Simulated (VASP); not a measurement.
# YbAl2 (Fd-3m) in VASP: single point with r2SCAN

Aim: the single point of YbAl2 with r2SCAN.

Everything below comes from runs of VASP 6.6.1. Logs are shortened: lines on timing, memory, paths and dates and some standing lists are left out, and cuts for length are marked.

## (1) The cell of the first run

It takes space group Fd-3m (No. 227, cubic). Conventional cell: a = 7.973 Å, b = 7.973 Å, c = 7.973 Å, α = 90.00°, β = 90.00°, γ = 90.00°. Within 4.3 Å of Yb (site symmetry -43m) lie 12 Al at 3.31 Å and 4 Yb at 3.45 Å. Al (site symmetry -3m) has 6 Al at 2.82 Å and 6 Yb at 3.31 Å within 3.7 Å.

## (2) Single point, r2SCAN

POSCAR

```
YbAl2
1.0
    0.0000000000      3.9865260000      3.9865260000
    3.9865260000      0.0000000000      3.9865260000
    3.9865260000      3.9865260000      0.0000000000
Yb Al
2 4
Direct
    0.2500000000      0.2500000000      0.2500000000
    0.0000000000      0.0000000000      0.0000000000
    0.6250000000      0.1250000000      0.6250000000
    0.6250000000      0.6250000000      0.1250000000
    0.1250000000      0.6250000000      0.6250000000
    0.6250000000      0.6250000000      0.6250000000
```

INCAR.step1

```
SYSTEM = YbAl2
  PREC = Accurate
  ENCUT = 520
  ISMEAR = -1
  SIGMA = 0.05
  LREAL = .False.
  LASPH = .True.
  NELM = 100
  NBANDS = 39
  GGA = PE
  ALGO = Normal
  EDIFF = 1E-4
  LWAVE = .True.
  LCHARG = .False.
```

INCAR.step2

```
SYSTEM = YbAl2
  PREC = Accurate
  ENCUT = 520
  EDIFF = 1E-6
  ISMEAR = -1
  SIGMA = 0.05
  LREAL = .False.
  LASPH = .True.
  NELM = 100
  ALGO = Normal
  ISIF = 2
  LWAVE = .False.
  LCHARG = .False.
  METAGGA = R2SCAN
  LMIXTAU = .True.
  NBANDS = 39
  ISTART = 1
```

KPOINTS

```
regular mesh
0
Gamma
  6 6 6
  0 0 0
```

Potentials or basis: VASP PAW PBE potentials, release 64 (Yb, Al).

Command:

```
> cat potpaw_PBE.64/Yb/POTCAR potpaw_PBE.64/Al/POTCAR > POTCAR
> cp INCAR.step1 INCAR
> mpirun -np 1 vasp_std > vasp.out
> cp INCAR.step2 INCAR
> mpirun -np 1 vasp_std > vasp.out
```

OUTCAR:

```text
SYSTEM = YbAl2
   PREC = Accurate
   ENCUT = 520
   EDIFF = 1E-6
   ISMEAR = -1
   LREAL = .False.
   LASPH = .True.
   NELM = 100
   ISIF = 2
   METAGGA = R2SCAN
   ISTART = 1

 ion  position               nearest neighbor table
   1  0.250  0.250  0.250-   3 3.31   5 3.31   3 3.31   5 3.31   6 3.31   4 3.31   5 3.31   6 3.31
                             3 3.31   4 3.31   6 3.31   4 3.31   2 3.45   2 3.45   2 3.45   2 3.45
   2  0.000  0.000  0.000-   3 3.31   4 3.31   6 3.31   4 3.31   5 3.31   6 3.31   3 3.31   5 3.31
                             6 3.31   3 3.31   5 3.31   4 3.31   1 3.45   1 3.45   1 3.45   1 3.45
   3  0.625  0.125  0.625-   6 2.82   4 2.82   4 2.82   5 2.82   6 2.82   5 2.82   1 3.31   1 3.31
                             2 3.31   1 3.31   2 3.31   2 3.31
   4  0.625  0.625  0.125-   6 2.82   3 2.82   5 2.82   6 2.82   3 2.82   5 2.82   2 3.31   1 3.31
                             2 3.31   1 3.31   1 3.31   2 3.31
   5  0.125  0.625  0.625-   6 2.82   4 2.82   3 2.82   3 2.82   4 2.82   6 2.82   1 3.31   2 3.31
                             1 3.31   2 3.31   1 3.31   2 3.31
   6  0.625  0.625  0.625-   3 2.82   4 2.82   5 2.82   4 2.82   3 2.82   5 2.82   2 3.31   1 3.31
                             2 3.31   1 3.31   2 3.31   1 3.31

  LATTYP: Found a face centered cubic cell.
 ALAT       =     7.9730520000

  Lattice vectors:

 A1 = (   0.0000000000,   3.9865260000,   3.9865260000)
 A2 = (   3.9865260000,   0.0000000000,   3.9865260000)
 A3 = (   3.9865260000,   3.9865260000,   0.0000000000)

Analysis of symmetry for initial positions (statically):
=====================================================================
 Subroutine PRICEL returns:
 Original cell was already a primitive cell.

 Routine SETGRP: Setting up the symmetry group for a
 face centered cubic supercell.

 Subroutine GETGRP returns: Found 48 space group operations
 (whereof 24 operations were pure point group operations)
 out of a pool of 48 trial point group operations.

The static configuration has the point symmetry T_d .
 The point group associated with its full space group is O_h .

Analysis of symmetry for dynamics (positions and initial velocities):
=====================================================================
 Subroutine PRICEL returns:
 Original cell was already a primitive cell.

 Routine SETGRP: Setting up the symmetry group for a
 face centered cubic supercell.

 Subroutine GETGRP returns: Found 48 space group operations
 (whereof 24 operations were pure point group operations)
 out of a pool of 48 trial point group operations.
[... 104 lines left out ...]
   NSW    =      0    number of steps for IOM
   IBRION =     -1    ionic relax: 0-MD 1-quasi-New 2-CG
   NFREE  =      0    steps in history (QN), initial steepest desc. (CG)
   ISIF   =      2    stress and relaxation
   ISYM   =      2    0-nonsym 1-usesym 2-fastsym
   POTIM  = 0.5000    time-step for ionic-motion
   TEBEG  =    0.0;   TEEND  =   0.0 temperature during run
   PSTRESS=    0.0 pullay stress
   NELECT =      60.0000    total number of electrons
   NUPDOWN=      -1.0000    fix difference up-down
   EMIN   =  10.00;   EMAX   =-10.00  energy-range for DOS
   EFERMI =   0.00;   METHOD = LEGACY
   ISMEAR =    -1;   SIGMA  =   0.05  broadening in eV -4-tet -1-fermi 0-gaus
   EFERMI_NEDOS =   21; number of points for ismear=-14 and -15
   IALGO  =     38    algorithm
   IMIX   =      4    mixing-type and parameters
     AMIX     =   0.40;   BMIX     =  1.00
     AMIX_MAG =   1.60;   BMIX_MAG =  1.00
  volume/ion in A,a.u.               =      21.12       142.51
  Fermi-wavevector in a.u.,A,eV,Ry     =   1.276010  2.411309 22.153017  1.628201
  Thomas-Fermi vector in A             =   2.408690
   LORBIT       =      0    0 simple, 1 ext, 2 COOP (PROOUT), +10 PAW based schemes
   METAGGA = R2SCAN    functional components
   LHFCALC =     F    Hartree Fock is set to
   AEXX    =    0.0000 exact exchange contribution
   IVDW    =     0    specifies the selected vdW correction
   LEPSILON=     F    determine dielectric tensor
   LRPA    =     F    only Hartree local field effects (RPA)
 non-spin polarized calculation
  energy-cutoff  :      520.00
  volume of cell :      126.71
 maximum number of plane-waves:      3479
 NGX is ok and might be reduce to    42
   NGX = 21   NGY = 21   NGZ = 21

 number of electron      59.9999975 magnetization

 Free energy of the ion-electron system (eV)
  ---------------------------------------------------
  ext. energy  EPLUGINS =         0.00000000
  ---------------------------------------------------
  free energy    TOTEN  =      -100.89867549 eV

  energy without entropy =     -100.83819754  energy(sigma->0) =     -100.86843651

 E-fermi :   4.8847     XC(G=0): -10.9304

 val. band max:        4.8688521359   @ k =   0.3333   0.0000   0.0000
 cond. band min:       4.9217516970   @ k =   0.5000   0.3333   0.1667
 fundamental gap:      0.0528995611
 Fermi energy:         4.8847057757

 k-point     1 :       0.0000    0.0000    0.0000
  band No.  band energies     occupation
      1     -48.2214      2.00000
      2     -48.1921      2.00000
      3     -19.9894      2.00000
      4     -19.9892      2.00000
      5     -19.9892      2.00000
      6     -19.8162      2.00000
[... 661 lines left out ...]
     38       8.6651      0.00000
     39       9.6960      0.00000

------------------------ aborting loop because EDIFF is reached ----------------------------------------

  FORCE on cell =-STRESS in cart. coord.  units (eV):
  Direction    XX          YY          ZZ          XY          YZ          ZX
  --------------------------------------------------------------------------------------
  -------------------------------------------------------------------------------------
  Total       -3.0002199     -3.0002199     -3.0002199      0.0000000      0.0000000      0.0000000
  in kB      -37.9358542    -37.9358542    -37.9358542      0.0000000      0.0000000      0.0000000
  external PRESSURE =     -37.9358542 kB  Pullay stress =       0.0000000 kB

 VOLUME and BASIS-vectors are now :
 -----------------------------------------------------------------------------
  energy-cutoff  :      520.00
  volume of cell :      126.71
      direct lattice vectors                 reciprocal lattice vectors
     0.000000000  3.986526000  3.986526000    -0.125422486  0.125422486  0.125422486
     3.986526000  0.000000000  3.986526000     0.125422486 -0.125422486  0.125422486
     3.986526000  3.986526000  0.000000000     0.125422486  0.125422486 -0.125422486

 POSITION                                       TOTAL-FORCE (eV/Angst)
 -----------------------------------------------------------------------------------
      1.99326      1.99326      1.99326         0.000000      0.000000      0.000000
      0.00000      0.00000      0.00000        -0.000000     -0.000000     -0.000000
      2.98989      4.98316      2.98989         0.000000      0.000000      0.000000
      2.98989      2.98989      4.98316         0.000000      0.000000      0.000000
      4.98316      2.98989      2.98989         0.000000      0.000000      0.000000
      4.98316      4.98316      4.98316         0.000000      0.000000      0.000000
 -----------------------------------------------------------------------------------
    total drift:                               -0.000000     -0.000000     -0.000000

  FREE ENERGIE OF THE ION-ELECTRON SYSTEM (eV)
  ---------------------------------------------------
  free  energy   TOTEN  =      -100.8986754876 eV

  energy  without entropy=     -100.8381975369  energy(sigma->0) =     -100.86843651
```

OUTCAR.step1:

```text
SYSTEM = YbAl2
   PREC = Accurate
   ENCUT = 520
   ISMEAR = -1
   LREAL = .False.
   LASPH = .True.
[... 905 lines left out ...]
      2.98989      2.98989      4.98316        -0.000000     -0.000000      0.000000
      4.98316      2.98989      2.98989        -0.000000      0.000000      0.000000
      4.98316      4.98316      4.98316        -0.000000      0.000000      0.000000
 -----------------------------------------------------------------------------------
    total drift:                               -0.000000     -0.000000      0.000000

  FREE ENERGIE OF THE ION-ELECTRON SYSTEM (eV)
  ---------------------------------------------------
  free  energy   TOTEN  =       -24.5917234182 eV

  energy  without entropy=      -24.5280507628  energy(sigma->0) =      -24.55988709
```

OSZICAR.step1:

```text
N       E                     dE             d eps       ncg     rms          rms(c)
DAV:   1     0.420114272027E+03    0.42011E+03   -0.19655E+04  1922   0.908E+03
DAV:   2     0.622727861309E+02   -0.35784E+03   -0.33769E+03  2056   0.996E+02
[... 41 lines left out ...]
DAV:  44    -0.246015219639E+02   -0.18207E-02   -0.65182E-02  1912   0.912E+00    0.313E+00
DAV:  45    -0.245923922747E+02    0.91297E-02   -0.39583E-02  2128   0.701E+00    0.193E+00
DAV:  46    -0.245914418200E+02    0.95045E-03   -0.18509E-02  2240   0.338E+00    0.101E+00
DAV:  47    -0.245918245049E+02   -0.38268E-03   -0.75253E-03  2264   0.186E+00    0.849E-01
DAV:  48    -0.245917287801E+02    0.95725E-04   -0.27805E-03  1992   0.573E-01    0.575E-01
DAV:  49    -0.245917234182E+02    0.53619E-05   -0.35586E-04  1576   0.142E-01
   1 F= -.24591723E+02 E0= -.24559887E+02  d E =-.636727E-01
```

Wall time 31 min (1 thread of Oxide Virtual Turin-like, shared host); peak memory 0.3 GiB.

Results:

```
Free energy            : -100.8987 eV
Pressure               : -3.8 GPa
Band gap on the k mesh : zero (bands 30 and 31 overlap by 1.12 eV)
```

Caveat: the cell stands under tension; the PAW data sets were made with another functional, which shifts forces and pressure a little; spin-orbit coupling is left out, which moves the levels of the heavy elements. Spin polarisation is off, so any magnetic state and its effect on volume and gap are missing.

The gap in the log of VASP goes by the Fermi energy; the results here count the filled bands.